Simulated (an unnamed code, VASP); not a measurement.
## CaF2 (Fluorite) in two plane-wave programs

One calculation is typed for both programs; each brings its own data sets and cutoff. How far apart do they land? The cell is taken from a series of VASP runs on this material, whose earlier steps may have relaxed, scaled or displaced it; both programs get it as it stands.

Main program and level: unnamed code; plane waves, with VASP 6.6.1 beside it; relaxation of cell and atoms at PBEsol and zone-centre phonons at PBEsol.

## (1) The starting structure

It takes space group Fm-3m (No. 225, cubic). The conventional cell has a = 5.462 Å, b = 5.462 Å, c = 5.462 Å, α = 90.00°, β = 90.00°, γ = 90.00°. Nearest to Ca lie 8 F at 2.37 Å. Nearest to F lie 4 Ca at 2.37 Å. Farther neighbours and most contacts between anions are not listed.

As a file:

```cif
data_structure
_symmetry_space_group_name_H-M 'P 1'
_symmetry_Int_Tables_number 1
_cell_length_a 3.8622
_cell_length_b 3.8622
_cell_length_c 3.8622
_cell_angle_alpha 60.000
_cell_angle_beta 60.000
_cell_angle_gamma 60.000
_cell_volume 40.74
loop_
_atom_site_label
_atom_site_type_symbol
_atom_site_fract_x
_atom_site_fract_y
_atom_site_fract_z
_atom_site_occupancy
Ca1 Ca 0.00000 0.00000 0.00000 1
F2 F 0.75000 0.75000 0.75000 1
F3 F 0.25000 0.25000 0.25000 1
```

## (2) the unnamed code: relaxation of cell and atoms, PBEsol

The unnamed code runs on its default PAW (the set named soft_2) files.

The relaxed volume is the usual yardstick between codes: its relative difference is about their pressure difference at one cell divided by the bulk modulus.

input.yaml

```yaml
crystal:
  lattice:
    - [0.0, 2.731, 2.731]
    - [2.731, 0.0, 2.731]
    - [2.731, 2.731, 0.0]
  atoms:
    - { symbol: Ca, position: [0.0, 0.0, 0.0] }
    - { symbol: F, position: [0.75, 0.75, 0.75] }
    - { symbol: F, position: [0.25, 0.25, 0.25] }
hamiltonian:
  xc: pbesol
  pseudopotentials: { kind: paw }
kpoints:
  mp_grid: { grid: [10, 10, 10] }
scf:
  occupations: { method: gaussian, width: 0.03 }
relax:
  f_tol: 0.01
  max_steps: 60
  cell: { stress_tol: 0.05 }
output:
  forces: true
  stress: true
```

The run is started by

```console
> dft run input.yaml --threads 4 --pin off --max-ram 9216MiB --backend cpu --events-out ev --progress --plain --runs-dir out
```

Numbers of over 12 decimals in the logs are rounded to 6 here.

Output:

```text
Engine: dft, aarch64-unknown-linux-gnu
Pseudopotentials: kind: paw
Pseudopotential: Ca, paw, valence charge 10, recommended cutoff 420 eV (normal), Ca.paw
Pseudopotential: F, paw, valence charge 7, recommended cutoff 420 eV (normal), F.paw
Functional definition: PBEsol
  exchange = pbesol_x
  correlation = pbesol_c
Crystal: 3 atoms, lattice volume = 40.738 Å³
Basis set: ecut = 420 eV, 821 PW (Γ), exchange–correlation on 54×54×54 points (8 copies of the dense FFT grid, shifted against one another)
Bands: 16, of which v1, the nominal top of the filled ones, is band 12 counted from 1 (11 counted from 0)
Symmetry: 48 space group operations
Space group: Fm-3m (ITA 225), of the structure as read, at distance tolerance 3.4e-5 Å
k-points: 47 of 1000
Non-local potential: Ca, projectors of the file, l = 0: 3, l = 1: 2, l = 2: 2
Non-local potential: F, projectors of the file, l = 0: 2, l = 1: 2, l = 2: 1
PAW form: soft (Blöchl's): semilocal exchange-correlation on the pseudo side does not see the compensation charge
PAW frozen core: Ca, regenerated for the run's functional, and the local potential with it (the file was generated under x = pbe(κ = 0.804, μ = 0.219515), c = pbe(β = 0.066725))
PAW frozen core: F, regenerated for the run's functional, and the local potential with it (the file was generated under x = pbe(κ = 0.804, μ = 0.219515), c = pbe(β = 0.066725))
PAW one-centre angular grid: Ca, 110 points (default); XC on 64 Gauss nodes
PAW one-centre angular grid: F, 110 points (default); XC on 64 Gauss nodes
Initial density: superposition of atomic densities (neutral atoms: chi_scale 0, normalization atom), corrected by the library's trained network
Initial wavefunctions: pseudopotential atomic-orbital guess
Functional: x = pbesol(κ = 0.804, μ = 0.123457), c = pbesol(β = 0.046)
SCF iter   1: F=—  HF=-3400.897109 eV  |F-HF|=—  |Δ(HF+E_count)|=         —  Δρ=1.36e-2  dr2=4.70e-2  ethr=1.77e-3  ⟨swp⟩=6.7  Hψ=4672  notcnv=0
preconditioner: auto → none  [insulator: Δε(μ)=6.947 eV  Ē_g=18.213 eV  σ=0.030 eV  W_gap=1.00  n_scr=14 (ndim 8)  ℏωp=27.3 eV  f_vac=0.118  D(μ)=0.00/eV (n_scr^D=0)  ε∞_Penn≈3.2]
SCF iter   2: F=—  HF=-3400.884339 eV  |F-HF|=—  |Δ(HF+E_count)|=   1.28e-2  Δρ=5.95e-3  dr2=7.89e-3  ethr=1.96e-4  ⟨swp⟩=2.0  Hψ=1829  notcnv=0
SCF iter   3: F=—  HF=-3400.881942 eV  |F-HF|=—  |Δ(HF+E_count)|=   2.40e-3  Δρ=7.65e-4  dr2=1.65e-4  ethr=3.29e-5  ⟨swp⟩=2.1  Hψ=1278  notcnv=0
SCF iter   4: F=—  HF=-3400.881962 eV  |F-HF|=—  |Δ(HF+E_count)|=   2.01e-5  Δρ=2.64e-4  dr2=8.12e-6  ethr=6.87e-7  ⟨swp⟩=2.8  Hψ=1307  notcnv=0
SCF iter   5: F=—  HF=-3400.881825 eV  |F-HF|=—  |Δ(HF+E_count)|=   1.37e-4  Δρ=4.30e-5  dr2=5.57e-7  ethr=3.38e-8  ⟨swp⟩=2.0  Hψ=1175  notcnv=0
SCF iter   6: F=-3400.881825 eV  HF=-3400.881825 eV  |F-HF|=1.78e-9  |Δ(HF+E_count)|=   3.58e-8  Δρ=5.71e-6  dr2=8.12e-9  ethr=4.17e-10  ⟨swp⟩=4.0  Hψ=2531  notcnv=0
SCF 1 converged in 6 iterations: F = -3400.881825 eV  dr2 = 8.12e-9
  greatest PAW one-centre occupation: 0.996 electrons in one spin orbital (limit 2), on the Ca atom at site 0 (counted from 0), in its partial waves of l = 0
relax step   1: F+E_penalty+E_count = -3400.88182532 eV  Δ(F+E_penalty+E_count) = +0.000e0 eV  max|allowed force component| = 7.324e-18 eV/Å  Δτ_max = 0.0000 Å  P = -1.877 GPa  Ω = 40.738 Å³  (6 SCF iters, dr2 threshold 1.00e-7 eV, accepted)
[...]
relax step   2: F+E_penalty+E_count = -3400.88976500 eV  Δ(F+E_penalty+E_count) = -7.940e-3 eV  max|allowed force component| = 1.850e-17 eV/Å  Δτ_max = 0.0000 Å  P = -0.222 GPa  Ω = 39.987 Å³  energy of the carried Pulay correction = +2.965e-3 eV  (6 SCF iters, dr2 threshold 3.00e-7 eV, accepted)
[...]
relax step   3: F+E_penalty+E_count = -3400.89022637 eV  Δ(F+E_penalty+E_count) = -4.614e-4 eV  max|allowed force component| = 2.390e-17 eV/Å  Δτ_max = 0.0000 Å  P = +0.007 GPa  Ω = 39.888 Å³  energy of the carried Pulay correction = +3.360e-3 eV  (4 SCF iters, dr2 threshold 1.24e-7 eV, accepted)
[...]
relax step   4: F+E_penalty+E_count = -3400.88720471 eV  Δ(F+E_penalty+E_count) = +3.022e-3 eV  max|allowed force component| = 2.467e-17 eV/Å  Δτ_max = 0.0000 Å  P = -0.154 GPa  Ω = 39.888 Å³  stress off target by 1.54e-1 GPa  SCF on the basis re-selected at this cell (its energy is not comparable with the rows above)  (6 SCF iters)
[...]
relax step   5: F+E_penalty+E_count = -3400.88750332 eV  Δ(F+E_penalty+E_count) = -2.986e-4 eV  max|allowed force component| = 2.159e-17 eV/Å  Δτ_max = 0.0000 Å  P = -0.003 GPa  Ω = 39.821 Å³  energy of the carried Pulay correction = +2.658e-4 eV  (4 SCF iters, dr2 threshold 5.97e-8 eV, accepted)
[...]
relax step   6: F+E_penalty+E_count = -3400.88730293 eV  Δ(F+E_penalty+E_count) = +2.004e-4 eV  max|allowed force component| = 2.698e-17 eV/Å  Δτ_max = 0.0000 Å  P = -0.010 GPa  Ω = 39.821 Å³  stress off target by 1.05e-2 GPa  SCF on the basis re-selected at this cell (its energy is not comparable with the rows above)  (5 SCF iters)
basis re-selected at this cell: Δ(F+E_penalty+E_count) = +2.004e-4 eV, ΔP = -0.008 GPa vs the last step (what re-selecting the basis moved, of the pressure what is left beyond the Pulay correction that the steps carried, after the strain that the cell walked since its last selection, with what the two solves' SCF thresholds leave and, on support functions, any second-order correction that the steps lacked; it is no m [...]
SCF converged after 5 iterations
Free energy (F): -3400.887303 eV
Harris-Foulkes:  -3400.887303 eV  (|F-HF|=1.50e-11)
Internal energy: -3400.887303 eV  (E = F + TS)
E sigma→0 (E₀):  -3400.887303 eV
Fermi energy:    7.055837 eV
--- Per-component energies (eV) ---
  E_band       = -182.188468
  E_kinetic    = 692.656720
  E_local      = -1766.887212  (includes V_loc(G=0)·N_el)
  E_nonlocal   = 211.944327
  E_hartree    = 626.084561
  E_xc         = -294.797174
  E_vxc        = -375.420555  (∫ρ·V_xc dr)
  E_paw        = -1224.271641  (= ΣΔE_a)
  E_vpaw       = -196.654875  (= ΣTr[D̂ρ^β])
  E_aug_tail   = 0.004047  (compensation charges beyond the density's cutoff)
  E_ewald      = -1645.824612
  E_core_change = 0.203680  (= ΣΔE_core)
  E_smearing   = -0.000000  (= −TS)
  E_closure    = 0.000000  (closes the sum)
  Σ components = -3400.887303   (vs F -3400.887303, Δ=0.00e0)
--- Forces (eV/Å), atoms counted from 1 ---
  atom   1  Ca    -0.00000000     0.00000000     0.00000000
  atom   2  F      0.00000000     0.00000000     0.00000000
  atom   3  F     -0.00000000    -0.00000000    -0.00000000
  max |Σ_I F_I| component: 9.25e-18 eV/Å
--- Stress (GPa, compression-positive) ---
       -0.010458      -0.000000      -0.000000
       -0.000000      -0.010458      -0.000000
       -0.000000      -0.000000      -0.010458
  P = ⅓ Tr σ = -0.0105 GPa (-0.105 kbar)
--- Relaxed structure (4 steps of the walk, 4 accepted, 2 SCFs on fresh bases) ---
  F+E_penalty+E_count = -3400.88730293 eV   max|allowed force component| = 2.698e-17 eV/Å   (the final SCF, on the basis selected at the relaxed cell)
  cell:  # Å, volume = 39.8212 Å³
    - [0, 2.710367, 2.710367]
    - [2.710367, 0, 2.710367]
    - [2.710367, 2.710367, 0]
  atoms:
    - { symbol: Ca, position: [0, 0, 0] }
    - { symbol: F, position: [0.750000, 0.750000, 0.750000] }
    - { symbol: F, position: [0.25, 0.25, 0.25] }
```

Wall time 2.2 s (4 threads of Arm Neoverse V2, shared host); peak memory 0.32 GiB; 7.3 s of CPU time.

## (3) VASP: relaxation of cell and atoms, PBEsol

The same cell, functional, mesh and smearing now go to VASP, with its own data sets and cutoff.

Lines of VASP's logs that name or quote its potential files are left out.

INCAR

```
SYSTEM = CaF2
PREC = Accurate
ENCUT = 520
EDIFF = 1E-07
NELM = 100
ISMEAR = 0
SIGMA = 0.03
LREAL = .FALSE.
ALGO = Normal
GGA = PS
NBANDS = 18
LORBIT = 11
LWAVE = .FALSE.
LCHARG = .FALSE.
KPAR = 4
IBRION = 2
NSW = 50
ISIF = 3
EDIFFG = -0.002
```

POSCAR

```
CaF2
1.0
    0.0000000000      2.7310000000      2.7310000000
    2.7310000000      0.0000000000      2.7310000000
    2.7310000000      2.7310000000      0.0000000000
Ca F
1 2
Direct
    0.0000000000      0.0000000000      0.0000000000
    0.7500000000      0.7500000000      0.7500000000
    0.2500000000      0.2500000000      0.2500000000
```

KPOINTS

```
Automatic mesh
0
Gamma
10 10 10
0 0 0
```

The projector-augmented-wave data sets are Ca_sv and F (PBE family, release 64).

The run is started by

```console
> mpirun -np 4 vasp_std
```

Output:

```text
[banner, memory and clock lines left out]
running    4 mpi-ranks, on    1 nodes
 distrk:  each k-point on    1 cores,    4 groups
 distr:  one band on    1 cores,    1 groups

 POSCAR found type information on POSCAR CaF
 POSCAR found :  2 types and       3 ions
|                                                                             |
|               ----> ADVICE to this user running VASP <----                  |
|                                                                             |
|     You enforced a specific xc type in the INCAR file but a different       |
|     [... a line on the potential file left out ...]
|     I HOPE YOU KNOW WHAT YOU ARE DOING!                                     |
|                                                                             |

 LDA part: xc-table for (Slater+PW92), standard interpolation
 POSCAR, INCAR and KPOINTS ok, starting setup
 FFT: planning ... GRIDC
 FFT: planning ... GRID_SOFT
 FFT: planning ... GRID
 WAVECAR not read
 entering main loop
       N       E                     dE             d eps       ncg     rms          rms(c)
DAV:   1     0.216027589888E+03    0.21603E+03   -0.13827E+04  1692   0.136E+03
DAV:   2    -0.838338855726E+01   -0.22441E+03   -0.21960E+03  2090   0.362E+02
DAV:   3    -0.186230608298E+02   -0.10240E+02   -0.10210E+02  1886   0.827E+01
DAV:   4    -0.189810989616E+02   -0.35804E+00   -0.35767E+00  2776   0.120E+01
DAV:   5    -0.189838411989E+02   -0.27422E-02   -0.27421E-02  1938   0.119E+00    0.739E+00
DAV:   6    -0.178959504254E+02    0.10879E+01   -0.48827E+00  1788   0.154E+01    0.306E+00
DAV:   7    -0.178846431173E+02    0.11307E-01   -0.13510E-01  2034   0.346E+00    0.166E+00
DAV:   8    -0.178941366847E+02   -0.94936E-02   -0.32504E-02  2076   0.203E+00    0.178E-01
DAV:   9    -0.178973412403E+02   -0.32046E-02   -0.76585E-03  2174   0.606E-01    0.140E-01
DAV:  10    -0.178980226758E+02   -0.68144E-03   -0.15239E-03  1836   0.327E-01    0.161E-02
DAV:  11    -0.178980313788E+02   -0.87030E-05   -0.42439E-05  2212   0.563E-02    0.668E-03
DAV:  12    -0.178980378686E+02   -0.64898E-05   -0.14065E-05  1912   0.258E-02    0.418E-03
DAV:  13    -0.178980376051E+02    0.26344E-06   -0.25046E-06  2248   0.120E-02    0.270E-03
DAV:  14    -0.178980373297E+02    0.27541E-06   -0.46351E-07  1914   0.658E-03    0.257E-04
DAV:  15    -0.178980373424E+02   -0.12650E-07   -0.20870E-08  1046   0.142E-03
   1 F= -.17898037E+02 E0= -.17898037E+02  d E =-.178980E+02
 curvature:   0.00 expect dE= 0.000E+00 dE for cont linesearch  0.000E+00
 trial: gam= 0.00000 g(F)=  0.101E-48 g(S)=  0.833E-02 ort = 0.000E+00 (trialstep = 0.100E+01)
 search vector abs. value=  0.833E-02
 bond charge predicted
       N       E                     dE             d eps       ncg     rms          rms(c)
DAV:   1    -0.179929151349E+02   -0.94878E-01   -0.20175E+00  1944   0.134E+01    0.232E+00
DAV:   2    -0.179108465689E+02    0.82069E-01   -0.36299E-01  1810   0.466E+00    0.595E-01
DAV:   3    -0.179028393759E+02    0.80072E-02   -0.15673E-02  2464   0.144E+00    0.245E-01
DAV:   4    -0.179017366394E+02    0.11027E-02   -0.80897E-03  2652   0.668E-01    0.833E-02
DAV:   5    -0.179017583511E+02   -0.21712E-04   -0.11399E-04  1858   0.101E-01    0.809E-02
DAV:   6    -0.179020023209E+02   -0.24397E-03   -0.34778E-04  2932   0.101E-01    0.373E-02
DAV:   7    -0.179020143491E+02   -0.12028E-04   -0.38193E-05  2022   0.730E-02    0.136E-02
DAV:   8    -0.179020155327E+02   -0.11836E-05   -0.77429E-06  2450   0.270E-02    0.353E-03
DAV:   9    -0.179020159619E+02   -0.42917E-06   -0.17672E-06  1908   0.108E-02    0.469E-03
DAV:  10    -0.179020161631E+02   -0.20120E-06   -0.90414E-07  1802   0.748E-03    0.389E-04
DAV:  11    -0.179020161907E+02   -0.27621E-07   -0.39273E-09   904   0.753E-04
   2 F= -.17902016E+02 E0= -.17902016E+02  d E =-.397885E-02
 trial-energy change:   -0.003979  1 .order   -0.003928   -0.008328    0.000472
 step:   0.9480(harm=  0.9463)  dis= 0.00000  next Energy=   -17.902028 (dE=-0.399E-02)
 bond charge predicted
       N       E                     dE             d eps       ncg     rms          rms(c)
DAV:   1    -0.179022730574E+02   -0.25689E-03   -0.54604E-03  1950   0.700E-01    0.120E-01
DAV:   2    -0.179020533223E+02    0.21974E-03   -0.97139E-04  1858   0.241E-01    0.310E-02
DAV:   3    -0.179020320328E+02    0.21290E-04   -0.41581E-05  2414   0.747E-02    0.128E-02
DAV:   4    -0.179020287427E+02    0.32901E-05   -0.22627E-05  2634   0.350E-02    0.441E-03
DAV:   5    -0.179020287628E+02   -0.20115E-07   -0.31954E-07  1836   0.532E-03
   3 F= -.17902029E+02 E0= -.17902029E+02  d E =-.399142E-02
 curvature:  -0.47 expect dE=-0.389E-06 dE for cont linesearch -0.389E-06
 trial: gam= 0.00000 g(F)=  0.986E-48 g(S)=  0.822E-06 ort =-0.828E-04 (trialstep = 0.990E+00)
 search vector abs. value=  0.822E-06
 reached required accuracy - stopping structural energy minimisation
```

Hardware: 4 MPI ranks of AMD EPYC 7R43 (Zen 3), shared host.

OUTCAR, selected parts (step 3):

```text
ion  position               nearest neighbor table
   1  0.000  0.000  0.000-   2 2.37   2 2.37   2 2.37   2 2.37   3 2.37   3 2.37   3 2.37   3 2.37

  LATTYP: Found a face centered cubic cell.
 ALAT       =     5.4620000000

 Subroutine GETGRP returns: Found 48 space group operations
 (whereof 48 operations were pure point group operations)

The static configuration has the point symmetry O_h .

 Found     47 irreducible k-points:

   k-points           NKPTS =     47   k-points in BZ     NKDIM =     47   number of bands    NBANDS=     18

   dimension x,y,z NGX =    30 NGY =   30 NGZ =   30
   dimension x,y,z NGXF=    60 NGYF=   60 NGZF=   60

   ENCUT  =  520.0 eV  38.22 Ry    6.18 a.u.   7.18  7.18  7.18*2*pi/ulx,y,z

   NELECT =      24.0000    total number of electrons

 k-points in reciprocal lattice and weights: Automatic mesh
   0.00000000  0.00000000  0.00000000       0.001
   0.10000000  0.00000000  0.00000000       0.008
   0.20000000  0.00000000  0.00000000       0.008
   0.30000000  0.00000000  0.00000000       0.008
   0.40000000  0.00000000  0.00000000       0.008
   0.50000000  0.00000000  0.00000000       0.004
   0.10000000  0.10000000  0.00000000       0.006
   0.20000000  0.10000000  0.00000000       0.024
   0.30000000  0.10000000  0.00000000       0.024
[...]
-0.30000000  0.40000000  0.20000000       0.024
  -0.30000000  0.50000000  0.20000000       0.012

 average (electrostatic) potential at core
       1 -45.4483       2 -76.6887       3 -76.6887

 E-fermi :  -0.8603

 k-point     1 :       0.0000    0.0000    0.0000
  band No.  band energies     occupation
    ...
      8      -3.1874      2.00000
      9      -3.1874      2.00000
     10      -1.2422      2.00000
     11      -1.2422      2.00000
     12      -1.2422      2.00000
     13       6.2205      0.00000
     14       8.2106      0.00000
     15       8.2106      0.00000
     16      10.3943      0.00000
     17      10.3943      0.00000
    ...

 k-point     2 :       0.1000    0.0000    0.0000
  band No.  band energies     occupation
    ...
      8      -3.1396      2.00000
      9      -3.0983      2.00000
     10      -1.3683      2.00000
     11      -1.2908      2.00000
     12      -1.2908      2.00000
     13       6.4882      0.00000
     14       8.2340      0.00000
     15       8.2340      0.00000
     16      10.2886      0.00000
     17      10.3662      0.00000
    ...

 k-point     3 :       0.2000    0.0000    0.0000
  band No.  band energies     occupation
    ...
      8      -3.0079      2.00000
      9      -2.8680      2.00000
     10      -1.6653      2.00000
     11      -1.4215      2.00000
     12      -1.4215      2.00000
     13       7.1568      0.00000
     14       8.2947      0.00000
     15       8.2947      0.00000
     16      10.0692      0.00000
     17      10.2928      0.00000
    ...

  Total        0.0041285      0.0041285      0.0041285      0.0000000      0.0000000     -0.0000000
  in kB        0.1654941      0.1654941      0.1654941      0.0000000      0.0000000     -0.0000000
  external PRESSURE =       0.1654941 kB  Pullay stress =       0.0000000 kB

  energy-cutoff  :      520.00
  volume of cell :       39.97
      direct lattice vectors                 reciprocal lattice vectors
    -0.000000000  2.713701098  2.713701098    -0.184250211  0.184250211  0.184250211
     2.713701098 -0.000000000  2.713701098     0.184250211 -0.184250211  0.184250211
     2.713701098  2.713701098  0.000000000     0.184250211  0.184250211 -0.184250211

 POSITION                                       TOTAL-FORCE (eV/Angst)
 -----------------------------------------------------------------------------------
      0.00000     -0.00000      0.00000         0.000000     -0.000000      0.000000
      4.07055      4.07055      4.07055         0.000000      0.000000     -0.000000
      1.35685      1.35685      1.35685        -0.000000     -0.000000     -0.000000
 -----------------------------------------------------------------------------------
    total drift:                                0.000000     -0.000000      0.000000

  FREE ENERGIE OF THE ION-ELECTRON SYSTEM (eV)
  ---------------------------------------------------
  free  energy   TOTEN  =       -17.9020287628 eV

  energy  without entropy=      -17.9020287628  energy(sigma->0) =      -17.90202876

 reached required accuracy - stopping structural energy minimisation

 total charge
# of ion       s       p       d       tot
------------------------------------------
    1        2.023   5.870   0.229   8.121
    2        1.730   4.378   0.000   6.108
    3        1.730   4.378   0.000   6.108
--------------------------------------------------
tot          5.483  14.626   0.229  20.338

[... 3 further parts left out ...]
```

CONTCAR:

```
CaF2
   1.00000000000000
    -0.0000000000000000    2.7137010984083978    2.7137010984083978
     2.7137010984083978   -0.0000000000000000    2.7137010984083978
     2.7137010984083978    2.7137010984083978    0.0000000000000000
  Ca              F
     1     2
Direct
     0.0000000000000000    0.0000000000000000    0.0000000000000000
     0.7500000000000000    0.7500000000000000    0.7500000000000000
     0.2500000000000000    0.2500000000000000    0.2500000000000000
```

## (4) Comparison

Known differences besides the potentials themselves: both relaxations stop at a tolerance, which leaves soft axes loose, and VASP keeps its plane-wave basis; the cutoff is 420 eV in the unnamed code and 520 eV in VASP; the unnamed code makes its cores anew for this functional, VASP keeps those of its PBE data sets; VASP leaves aspherical gradient terms in its spheres out (LASPH is not set), the unnamed code keeps them; the unnamed code adds a Pulay correction to the stress that steers its cell, VASP none. Total energies have different zeros and are not compared.

Compared:

```
                                         quantity  unnamed  VASP  difference
                                      volume (Å³)   39.82  39.97     -0.37 %
edge a after relaxation, in the typed setting (Å)   3.833  3.838     -0.13 %
```

The walks stopped with -0.01 GPa left in the unnamed code and 0.02 GPa in VASP; each walk ends within a tolerance, so the volume difference is uncertain by about these residues over the bulk modulus, most in soft cells.

[end of part 1 of 2]

[Lines on the potential files, build, host, timing and source positions are cut from VASP's logs without a mark.]

[Logs are printed without paths, hosts, clocks, repeated set-up lines and the standing remarks that a program may print on its own settings, such as how far it seeks lower states.]

[Hosts, paths, dates, database ids (printed as entryN), source tags and the programs' standing remarks are cut or masked in the printed files.]
